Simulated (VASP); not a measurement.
# RbTeO3 (P1) in VASP: notebook

RbTeO3 is run at these levels: PBEsol; tasks: single point.

Everything below comes from runs of VASP 6.6.1. Logs are shortened: lines on timing, memory, paths and dates and some standing lists are left out, and cuts for length are marked.

## Step 1: The cell of the first run

The typed cell holds 5 atoms: a = 4.172 Å, b = 4.172 Å, c = 4.172 Å, α = 90.00°, β = 90.00°, γ = 90.00°.

## Step 2: Single point, PBEsol

Input file INCAR:

```
SYSTEM = RbTeO3
PREC     = Accurate       ! precision mode
ENCUT    = 520            ! plane-wave cutoff, eV
EDIFF    = 1E-7           ! SCF threshold, eV
ISMEAR   = -1             ! smearing method
SIGMA    = 0.1            ! smearing width, eV
LREAL    = .FALSE.        ! projectors in reciprocal space
LASPH    = .TRUE.         ! aspherical terms in the spheres
NELM     = 80             ! most SCF steps
ALGO     = Normal         ! electronic algorithm
ISIF     = 2              ! what is computed and relaxed
LWAVE    = .FALSE.        ! write WAVECAR
LCHARG   = .TRUE.         ! write CHGCAR
GGA      = PS             ! functional
LELF     = .TRUE.         ! ELF
LVHAR    = .TRUE.       
NBANDS   = 24             ! bands
```

Input file KPOINTS:

```
regular mesh
0
G
  5 5 5
  0 0 0
```

Input file POSCAR:

```
RbTeO3
1.0
    4.1723400000      0.0000000000      0.0000000000
    0.0000000000      4.1723400000      0.0000000000
    0.0000000000      0.0000000000      4.1723400000
Rb Te O
1 1 3
Direct
   -0.0050328918      0.0010508126      0.0073904275
    0.4871994735      0.4903905848      0.5062564683
    0.5080212879      0.4886349829      0.0227629348
    0.4927449380      0.0138332574      0.5135904599
    0.0028148266      0.5161108263      0.5084404322
```

Potentials or basis: VASP PAW PBE potentials, release 64 (Rb_sv, Te, O).

Launch:

```bash
$ cat potpaw_PBE.64/Rb_sv/POTCAR potpaw_PBE.64/Te/POTCAR potpaw_PBE.64/O/POTCAR > POTCAR
$ mpirun -np 1 vasp_std > vasp.out
```

OUTCAR:

```text
SYSTEM = RbTeO3
   PREC = Accurate
   ENCUT = 520
   EDIFF = 1E-7
   ISMEAR = -1
   LREAL = .FALSE.
   LASPH = .TRUE.
   NELM = 80
   ISIF = 2
   GGA = PS

 ion  position               nearest neighbor table
   1  0.995  0.001  0.007-   3 2.88   5 2.90   5 2.91   4 2.93   4 2.94   3 2.95   3 2.95   4 2.96
                             4 2.98   5 2.99   5 3.00   3 3.03   2 3.57   2 3.57   2 3.60   2 3.61
   2  0.487  0.490  0.506-   4 1.99   3 2.02   5 2.02   5 2.15   3 2.16   4 2.18   1 3.57   1 3.57
                             1 3.60   1 3.61   1 3.62   1 3.62   1 3.66   1 3.66
   3  0.508  0.489  0.023-   2 2.02   2 2.16   1 2.88   1 2.95   1 2.95   1 3.03
   4  0.493  0.014  0.514-   2 1.99   2 2.18   1 2.93   1 2.94   1 2.96   1 2.98
   5  0.003  0.516  0.508-   2 2.02   2 2.15   1 2.90   1 2.91   1 2.99   1 3.00

  LATTYP: Found a simple cubic cell.
 ALAT       =     4.1723400000

  Lattice vectors:

 A1 = (   4.1723400000,   0.0000000000,   0.0000000000)
 A2 = (   0.0000000000,   4.1723400000,   0.0000000000)
 A3 = (   0.0000000000,   0.0000000000,   4.1723400000)

Analysis of symmetry for initial positions (statically):
=====================================================================
 Subroutine PRICEL returns:
 Original cell was already a primitive cell.

 Routine SETGRP: Setting up the symmetry group for a
 simple cubic supercell.

 Subroutine GETGRP returns: Found  1 space group operations
 (whereof  1 operations were pure point group operations)
 out of a pool of 48 trial point group operations.

The static configuration has the point symmetry C_1 .

Analysis of symmetry for dynamics (positions and initial velocities):
=====================================================================
 Subroutine PRICEL returns:
 Original cell was already a primitive cell.

 Routine SETGRP: Setting up the symmetry group for a
 simple cubic supercell.

 Subroutine GETGRP returns: Found  1 space group operations
 (whereof  1 operations were pure point group operations)
 out of a pool of 48 trial point group operations.

The dynamic configuration has the point symmetry C_1 .

 Subroutine INISYM returns: Found  1 space group operations
 (whereof  1 operations are pure point group operations),
 and found     1 'primitive' translations

----------------------------------------------------------------------------------------

                                     Primitive cell

  volume of cell :      72.6339

  direct lattice vectors                    reciprocal lattice vectors
     4.172340000  0.000000000  0.000000000     0.239673660  0.000000000  0.000000000
     0.000000000  4.172340000  0.000000000     0.000000000  0.239673660  0.000000000
     0.000000000  0.000000000  4.172340000     0.000000000  0.000000000  0.239673660

  length of vectors
     4.172340000  4.172340000  4.172340000     0.239673660  0.239673660  0.239673660

  position of ions in fractional coordinates (direct lattice)
     0.994967108  0.001050813  0.007390427
     0.487199473  0.490390585  0.506256468
     0.508021288  0.488634983  0.022762935
     0.492744938  0.013833257  0.513590460
     0.002814827  0.516110826  0.508440432

  ion indices of the primitive-cell ions
   primitive index   ion index
                 1           1
                 2           2
                 3           3
                 4           4
                 5           5

----------------------------------------------------------------------------------------

 KPOINTS: regular mesh

Automatic generation of k-mesh.
 Grid dimensions read from file:
 generate k-points for:    5    5    5

 Generating k-lattice:

  Cartesian coordinates                     Fractional coordinates (reciprocal lattice)
     0.047934732  0.000000000  0.000000000     0.200000000  0.000000000  0.000000000
     0.000000000  0.047934732  0.000000000     0.000000000  0.200000000  0.000000000
     0.000000000  0.000000000  0.047934732     0.000000000  0.000000000  0.200000000

  Length of vectors
     0.047934732  0.047934732  0.047934732

  Shift w.r.t. Gamma in fractional coordinates (k-lattice)
     0.000000000  0.000000000  0.000000000

 Subroutine IBZKPT returns following result:
 ===========================================

 Found     63 irreducible k-points:

 Following reciprocal coordinates:
            Coordinates               Weight
  0.000000  0.000000  0.000000      1.000000
  0.200000  0.000000  0.000000      2.000000
  0.000000  0.200000  0.000000      2.000000
  0.000000  0.000000  0.200000      2.000000
  0.400000  0.000000  0.000000      2.000000
  0.000000  0.400000  0.000000      2.000000
[... 16 lines left out ...]
  0.000000 -0.200000  0.400000      2.000000
  0.400000 -0.200000  0.000000      2.000000
 [... further k-points ...]
   k-points           NKPTS =     63   k-points in BZ     NKDIM =     63   number of bands    NBANDS=     24
   number of dos      NEDOS =    301   number of ions     NIONS =      5
   total plane-waves  NPLWV =  32768
   dimension x,y,z NGX =    32 NGY =   32 NGZ =   32
   dimension x,y,z NGXF=    64 NGYF=   64 NGZF=   64
   ions per type =               1   1   3
   NGX,Y,Z   is equivalent  to a cutoff of  12.75, 12.75, 12.75 a.u.
   NGXF,Y,Z  is equivalent  to a cutoff of  25.50, 25.50, 25.50 a.u.
 SYSTEM =  RbTeO3
   PREC   = accura    normal or accurate (medium, high low for compatibility)
   ISTART =      0    job   : 0-new  1-cont  2-samecut
   ICHARG =      2    charge: 1-file 2-atom 10-const
   ISPIN  =      1    spin polarized calculation?
   LNONCOLLINEAR =      F non collinear calculations
   LSORBIT =      F    spin-orbit coupling
   LASPH  =      T    aspherical Exc in radial PAW
   ENCUT  =  520.0 eV  38.22 Ry    6.18 a.u.   7.76  7.76  7.76*2*pi/ulx,y,z
   NELM   =     80;   NELMIN=  2; NELMDL= -5     # of ELM steps
   EDIFF  = 0.1E-06   stopping-criterion for ELM
   LREAL  =      F    real-space projection
   EDIFFG = 0.1E-05   stopping-criterion for IOM
   NSW    =      0    number of steps for IOM
   IBRION =     -1    ionic relax: 0-MD 1-quasi-New 2-CG
   NFREE  =      0    steps in history (QN), initial steepest desc. (CG)
   ISIF   =      2    stress and relaxation
   ISYM   =      2    0-nonsym 1-usesym 2-fastsym
   POTIM  = 0.5000    time-step for ionic-motion
[... 5 lines left out ...]
   EFERMI =   0.00;   METHOD = LEGACY
   ISMEAR =    -1;   SIGMA  =   0.10  broadening in eV -4-tet -1-fermi 0-gaus
   EFERMI_NEDOS =   21; number of points for ismear=-14 and -15
   IALGO  =     38    algorithm
   IMIX   =      4    mixing-type and parameters
     AMIX     =   0.40;   BMIX     =  1.00
     AMIX_MAG =   1.60;   BMIX_MAG =  1.00
  volume/ion in A,a.u.               =      14.53        98.03
  Fermi-wavevector in a.u.,A,eV,Ry     =   1.258538  2.378293 21.550523  1.583919
  Thomas-Fermi vector in A             =   2.392143
   LORBIT       =      0    0 simple, 1 ext, 2 COOP (PROOUT), +10 PAW based schemes
   GGA     = PS    functional components
   LHFCALC =     F    Hartree Fock is set to
   AEXX    =    0.0000 exact exchange contribution
   IVDW    =     0    specifies the selected vdW correction
   LEPSILON=     F    determine dielectric tensor
   LRPA    =     F    only Hartree local field effects (RPA)
 non-spin polarized calculation
  energy-cutoff  :      520.00
  volume of cell :       72.63
 maximum number of plane-waves:      1961
   NGX = 15   NGY = 15   NGZ = 15

 number of electron      32.9999999 magnetization

 Free energy of the ion-electron system (eV)
  ---------------------------------------------------
  ext. energy  EPLUGINS =         0.00000000
  ---------------------------------------------------
  free energy    TOTEN  =       -26.41376779 eV

  energy without entropy =      -26.36587048  energy(sigma->0) =      -26.38981913

 E-fermi :   3.8577     XC(G=0): -10.6402

 val. band max:        3.8551740355   @ k =  -0.2000   0.2000   0.4000
 cond. band min:       3.8595288301   @ k =   0.2000  -0.4000   0.2000
 fundamental gap:      0.0043547945
 Fermi energy:         3.8577238181

 k-point     1 :       0.0000    0.0000    0.0000
  band No.  band energies     occupation
      1     -20.4185      2.00000
      2     -15.5819      2.00000
      3     -12.9067      2.00000
      4     -12.8771      2.00000
      5      -4.9489      2.00000
      6      -4.9392      2.00000
[... 16 lines left out ...]
     23      12.1252      0.00000
     24      12.6533      0.00000

 k-point     2 :       0.2000    0.0000    0.0000
  band No.  band energies     occupation
      1     -20.3992      2.00000
      2     -15.4651      2.00000
      3     -13.1480      2.00000
      4     -12.8840      2.00000
      5      -4.9549      2.00000
      6      -4.8236      2.00000
[... 16 lines left out ...]
     23      12.0729      0.00000
     24      12.4185      0.00000

 k-point     3 :       0.0000    0.2000    0.0000
  band No.  band energies     occupation
      1     -20.3993      2.00000
      2     -15.4631      2.00000
      3     -13.1675      2.00000
      4     -12.8680      2.00000
      5      -4.9476      2.00000
      6      -4.8308      2.00000
[... 16 lines left out ...]
     23      11.9156      0.00000
     24      12.4377      0.00000

 k-point     4 :       0.0000    0.0000    0.2000
  band No.  band energies     occupation
      1     -20.3992      2.00000
      2     -15.4648      2.00000
      3     -13.1357      2.00000
      4     -12.8985      2.00000
      5      -4.9492      2.00000
      6      -4.8307      2.00000
[... 16 lines left out ...]
     23      12.0350      0.00000
     24      12.4529      0.00000

 k-point     5 :       0.4000    0.0000    0.0000
  band No.  band energies     occupation
      1     -20.3677      2.00000
      2     -15.2095      2.00000
      3     -13.6170      2.00000
      4     -12.8749      2.00000
      5      -5.4110      2.00000
      6      -4.6042      2.00000
[... 16 lines left out ...]
     23      13.2312      0.00000
     24      13.5902      0.00000

 k-point     6 :       0.0000    0.4000    0.0000
  band No.  band energies     occupation
      1     -20.3679      2.00000
      2     -15.2006      2.00000
      3     -13.6465      2.00000
      4     -12.8579      2.00000
      5      -5.4149      2.00000
      6      -4.5978      2.00000
[... 16 lines left out ...]
     23      13.2510      0.00000
     24      13.6080      0.00000
[... 379 lines left out ...]
 k-point    21 :      -0.2000    0.0000    0.4000
  band No.  band energies     occupation
      1     -20.3551      2.00000
      2     -15.0418      2.00000
      3     -13.6253      2.00000
      4     -13.0820      2.00000
      5      -6.4349      2.00000
      6      -4.6725      2.00000
[... 16 lines left out ...]
     23      13.3963      0.00000
     24      13.5369      0.00000

 k-point    22 :       0.4000    0.0000    0.2000
  band No.  band energies     occupation
      1     -20.3552      2.00000
      2     -15.0420      2.00000
      3     -13.6344      2.00000
      4     -13.0701      2.00000
      5      -6.4355      2.00000
      6      -4.6747      2.00000
[... 16 lines left out ...]
     23      13.3742      0.00000
     24      13.5108      0.00000

 k-point    23 :       0.0000   -0.2000    0.4000
  band No.  band energies     occupation
      1     -20.3552      2.00000
      2     -15.0401      2.00000
      3     -13.6271      2.00000
      4     -13.0843      2.00000
      5      -6.4333      2.00000
      6      -4.6709      2.00000
[... 16 lines left out ...]
     23      13.3970      0.00000
     24      13.5116      0.00000

 k-point    24 :       0.4000   -0.2000    0.0000
  band No.  band energies     occupation
      1     -20.3552      2.00000
      2     -15.0433      2.00000
      3     -13.6350      2.00000
      4     -13.0681      2.00000
      5      -6.4361      2.00000
      6      -4.6727      2.00000
[... 16 lines left out ...]
     23      13.3699      0.00000
     24      13.5067      0.00000

 [... further k-points ...]
[... 5 lines left out ...]
  --------------------------------------------------------------------------------------
  -------------------------------------------------------------------------------------
  Total       -1.5947832     -1.0627839     -1.4743061      0.0436013     -0.0533860      0.0330039
  in kB      -35.1781641    -23.4431770    -32.5206467      0.9617697     -1.1776027      0.7280088
  external PRESSURE =     -30.3806626 kB  Pullay stress =       0.0000000 kB

 VOLUME and BASIS-vectors are now :
 -----------------------------------------------------------------------------
  energy-cutoff  :      520.00
  volume of cell :       72.63
      direct lattice vectors                 reciprocal lattice vectors
     4.172340000  0.000000000  0.000000000     0.239673660  0.000000000  0.000000000
     0.000000000  4.172340000  0.000000000     0.000000000  0.239673660  0.000000000
     0.000000000  0.000000000  4.172340000     0.000000000  0.000000000  0.239673660

 POSITION                                       TOTAL-FORCE (eV/Angst)
 -----------------------------------------------------------------------------------
      4.15134      0.00438      0.03084        -0.015888     -0.068463      0.032780
      2.03276      2.04608      2.11227        -0.027708     -0.052239     -0.157286
      2.11964      2.03875      0.09497        -0.153818      0.205855      0.025544
      2.05590      0.05772      2.14287         0.043348      0.068127      0.019272
      0.01174      2.15339      2.12139         0.154066     -0.153280      0.079690
 -----------------------------------------------------------------------------------
    total drift:                                0.000097     -0.000151      0.000065

  FREE ENERGIE OF THE ION-ELECTRON SYSTEM (eV)
  ---------------------------------------------------
  free  energy   TOTEN  =       -26.4137677877 eV

  energy  without entropy=      -26.3658704802  energy(sigma->0) =      -26.38981913
```

Wall time 77 s (1 thread of Intel Xeon Platinum 8488C (Sapphire Rapids), shared host); peak memory 0.24 GiB.

What came out:

```yaml
Free_energy: -26.4138 eV
Pressure: -3.0 GPa
Largest_force: 0.258 eV/Å
Band_gap_on_the_k_mesh: zero (an odd number of electrons rules out a gap without spin polarisation)
```

Forces on the atoms (eV/Å):
```
Rb  -0.016 -0.068  0.033
Te  -0.028 -0.052 -0.157
O   -0.154  0.206  0.026
O    0.043  0.068  0.019
O    0.154 -0.153  0.080
```

Levels at points of the mesh, in eV from the Fermi level:
| k point | band 14 | band 15 | band 16 | band 17 | band 18 | band 19 |
| --- | --- | --- | --- | --- | --- | --- |
| (0.00, 0.00, 0.00) | -1.66 | -1.48 | -1.46 | -1.46 | 6.54 | 6.96 |

Caveat: the cell stands under tension; the PAW data sets were made with another functional, which shifts forces and pressure a little; spin-orbit coupling is left out, which moves the levels of the heavy elements; an odd number of electrons without spin polarisation forces a metal; a magnetic or distorted state may lie lower.

## Step 3: Single point, PBEsol

Input file INCAR:

```
SYSTEM = RbTeO3
  PREC = Accurate
  ENCUT = 520
  EDIFF = 1E-6
  ISMEAR = -1
  SIGMA = 0.1
  LREAL = .FALSE.
  LASPH = .TRUE.
  NELM = 100
  ALGO = Normal
  ISIF = 2
  LWAVE = .FALSE.
  LCHARG = .FALSE.
  GGA = PS
  NBANDS = 24
```

KPOINTS is that of step 2.

Input file POSCAR:

```
RbTeO3
1.0
    4.1723400000      0.0000000000      0.0000000000
    0.0000000000      4.1723400000      0.0000000000
    0.0000000000      0.0000000000      4.1723400000
Rb Te O
1 1 3
Direct
   -0.0051082972     -0.0022939660      0.0086316805
    0.4874074063      0.4943659660      0.5023813847
    0.5040102741      0.4938921967      0.0219620647
    0.4930165110      0.0103153930      0.5146854593
    0.0064223787      0.5137417179      0.5107806676
```

Potentials or basis: VASP PAW PBE potentials, release 64 (Rb_sv, Te, O).

Launch:

```bash
$ cat potpaw_PBE.64/Rb_sv/POTCAR potpaw_PBE.64/Te/POTCAR potpaw_PBE.64/O/POTCAR > POTCAR
$ mpirun -np 1 vasp_std > vasp.out
```

Wall time 70 s (1 thread of Intel Xeon Platinum 8488C (Sapphire Rapids), shared host); peak memory 0.24 GiB.

Results (log left out):

```
Free energy            : -26.4228 eV
Pressure               : -3.2 GPa
Largest force          : 0.179 eV/Å
Band gap on the k mesh : zero (an odd number of electrons rules out a gap without spin polarisation)
```

Forces on the atoms (eV/Å):
```
Rb  -0.025  0.030 -0.009
Te  -0.074 -0.096 -0.094
O   -0.073  0.113  0.085
O    0.068  0.095 -0.015
O    0.104 -0.142  0.032
```

Stress tensor (GPa, compression positive):
```
-3.15  0.10  0.06
 0.10 -3.39 -0.05
 0.06 -0.05 -2.96
```

Levels at points of the mesh, in eV from the Fermi level:
```
           k point  band 13  band 14  band 15  band 16  band 17  band 18  band 19  band 20
(0.00, 0.00, 0.00)    -1.67    -1.66    -1.47    -1.46    -1.46     6.54     6.98     6.99
```

Caveat: the cell stands under tension; the PAW data sets were made with another functional, which shifts forces and pressure a little; spin-orbit coupling is left out, which moves the levels of the heavy elements; an odd number of electrons without spin polarisation forces a metal; a magnetic or distorted state may lie lower.

## Step 4: Single point, PBEsol

Input file INCAR:

```
  PREC = Accurate
  ENCUT = 520
  EDIFF = 1E-6
  ISMEAR = -1
  SIGMA = 0.1
  LREAL = F
  LASPH = T
  NELM = 100
  ALGO = Normal
  ISIF = 2
  LWAVE = F
  LCHARG = T
  GGA = PS
  LELF = T
  LVHAR = T
  NBANDS = 24
```

Input file KPOINTS:

```
Automatic mesh
0
Gamma
  5 5 5
```

Input file POSCAR:

```
RbTeO3
1.0
    4.1723400000      0.0000000000      0.0000000000
    0.0000000000      4.1723400000      0.0000000000
    0.0000000000      0.0000000000      4.1723400000
Rb Te O
1 1 3
Direct
   -0.0052623703     -0.0040661025      0.0092881348
    0.4870253383      0.4963181689      0.4996070591
    0.5014316620      0.4973865379      0.0220268372
    0.4934899236      0.0086003834      0.5152523440
    0.0090642469      0.5117829046      0.5122674018
```

Launch:

```bash
$ cat potpaw_PBE.64/Rb_sv/POTCAR potpaw_PBE.64/Te/POTCAR potpaw_PBE.64/O/POTCAR > POTCAR
$ mpirun -np 1 vasp_std > vasp.out
```

Run time: 96 s. Hardware: 1 thread of Intel Xeon Platinum 8488C (Sapphire Rapids), shared host; peak memory 0.24 GiB.

The run converged. Its results:

| Item | Value |
| --- | --- |
| Free energy | -26.4258 eV |
| Pressure | -3.0 GPa |
| Largest force | 0.142 eV/Å |
| Band gap on the k mesh | zero (an odd number of electrons rules out a gap without spin polarisation) |

Forces in eV/Å, atoms in the order of the input:
```
Rb  -0.031  0.081 -0.036
Te  -0.090 -0.099 -0.046
O   -0.021  0.056  0.108
O    0.079  0.090 -0.032
O    0.063 -0.127  0.007
```

Stress tensor (GPa, compression positive):
```
-2.73  0.09  0.06
 0.09 -3.75 -0.02
 0.06 -0.02 -2.57
```

Levels at points of the mesh, in eV from the Fermi level:
```csv
k point,band 13,band 14,band 15,band 16,band 17,band 18,band 19,band 20
"(0.00, 0.00, 0.00)",-1.68,-1.67,-1.47,-1.46,-1.46,6.54,6.99,6.99
```

Caveat: the cell stands under tension; the PAW data sets were made with another functional, which shifts forces and pressure a little; spin-orbit coupling is left out, which moves the levels of the heavy elements; an odd number of electrons without spin polarisation forces a metal; a magnetic or distorted state may lie lower.

## Step 5: The runs side by side

```tsv
cell	gap on the mesh (eV)	pressure (GPa)	largest force (eV/Å)
as given, atomic positions A	none	-3.0	0.26
as given, atomic positions B	none	-3.2	0.18
as given, atomic positions C	none	-3.0	0.14
```

Alike in all rows: task single point; level PBEsol; potentials or basis VASP PAW PBE potentials, release 64 (Rb_sv, Te, O); no spin polarisation; k mesh 5 × 5 × 5; cutoff (eV) 520; smearing fermi-dirac 0.1 eV.

Caveats: the cell stands under tension; the PAW data sets were made with another functional, which shifts forces and pressure a little; spin-orbit coupling is left out, which moves the levels of the heavy elements; an odd number of electrons without spin polarisation forces a metal; a magnetic or distorted state may lie lower.

Total energies depend on the potentials used, so only differences within one code and one set of settings carry meaning.
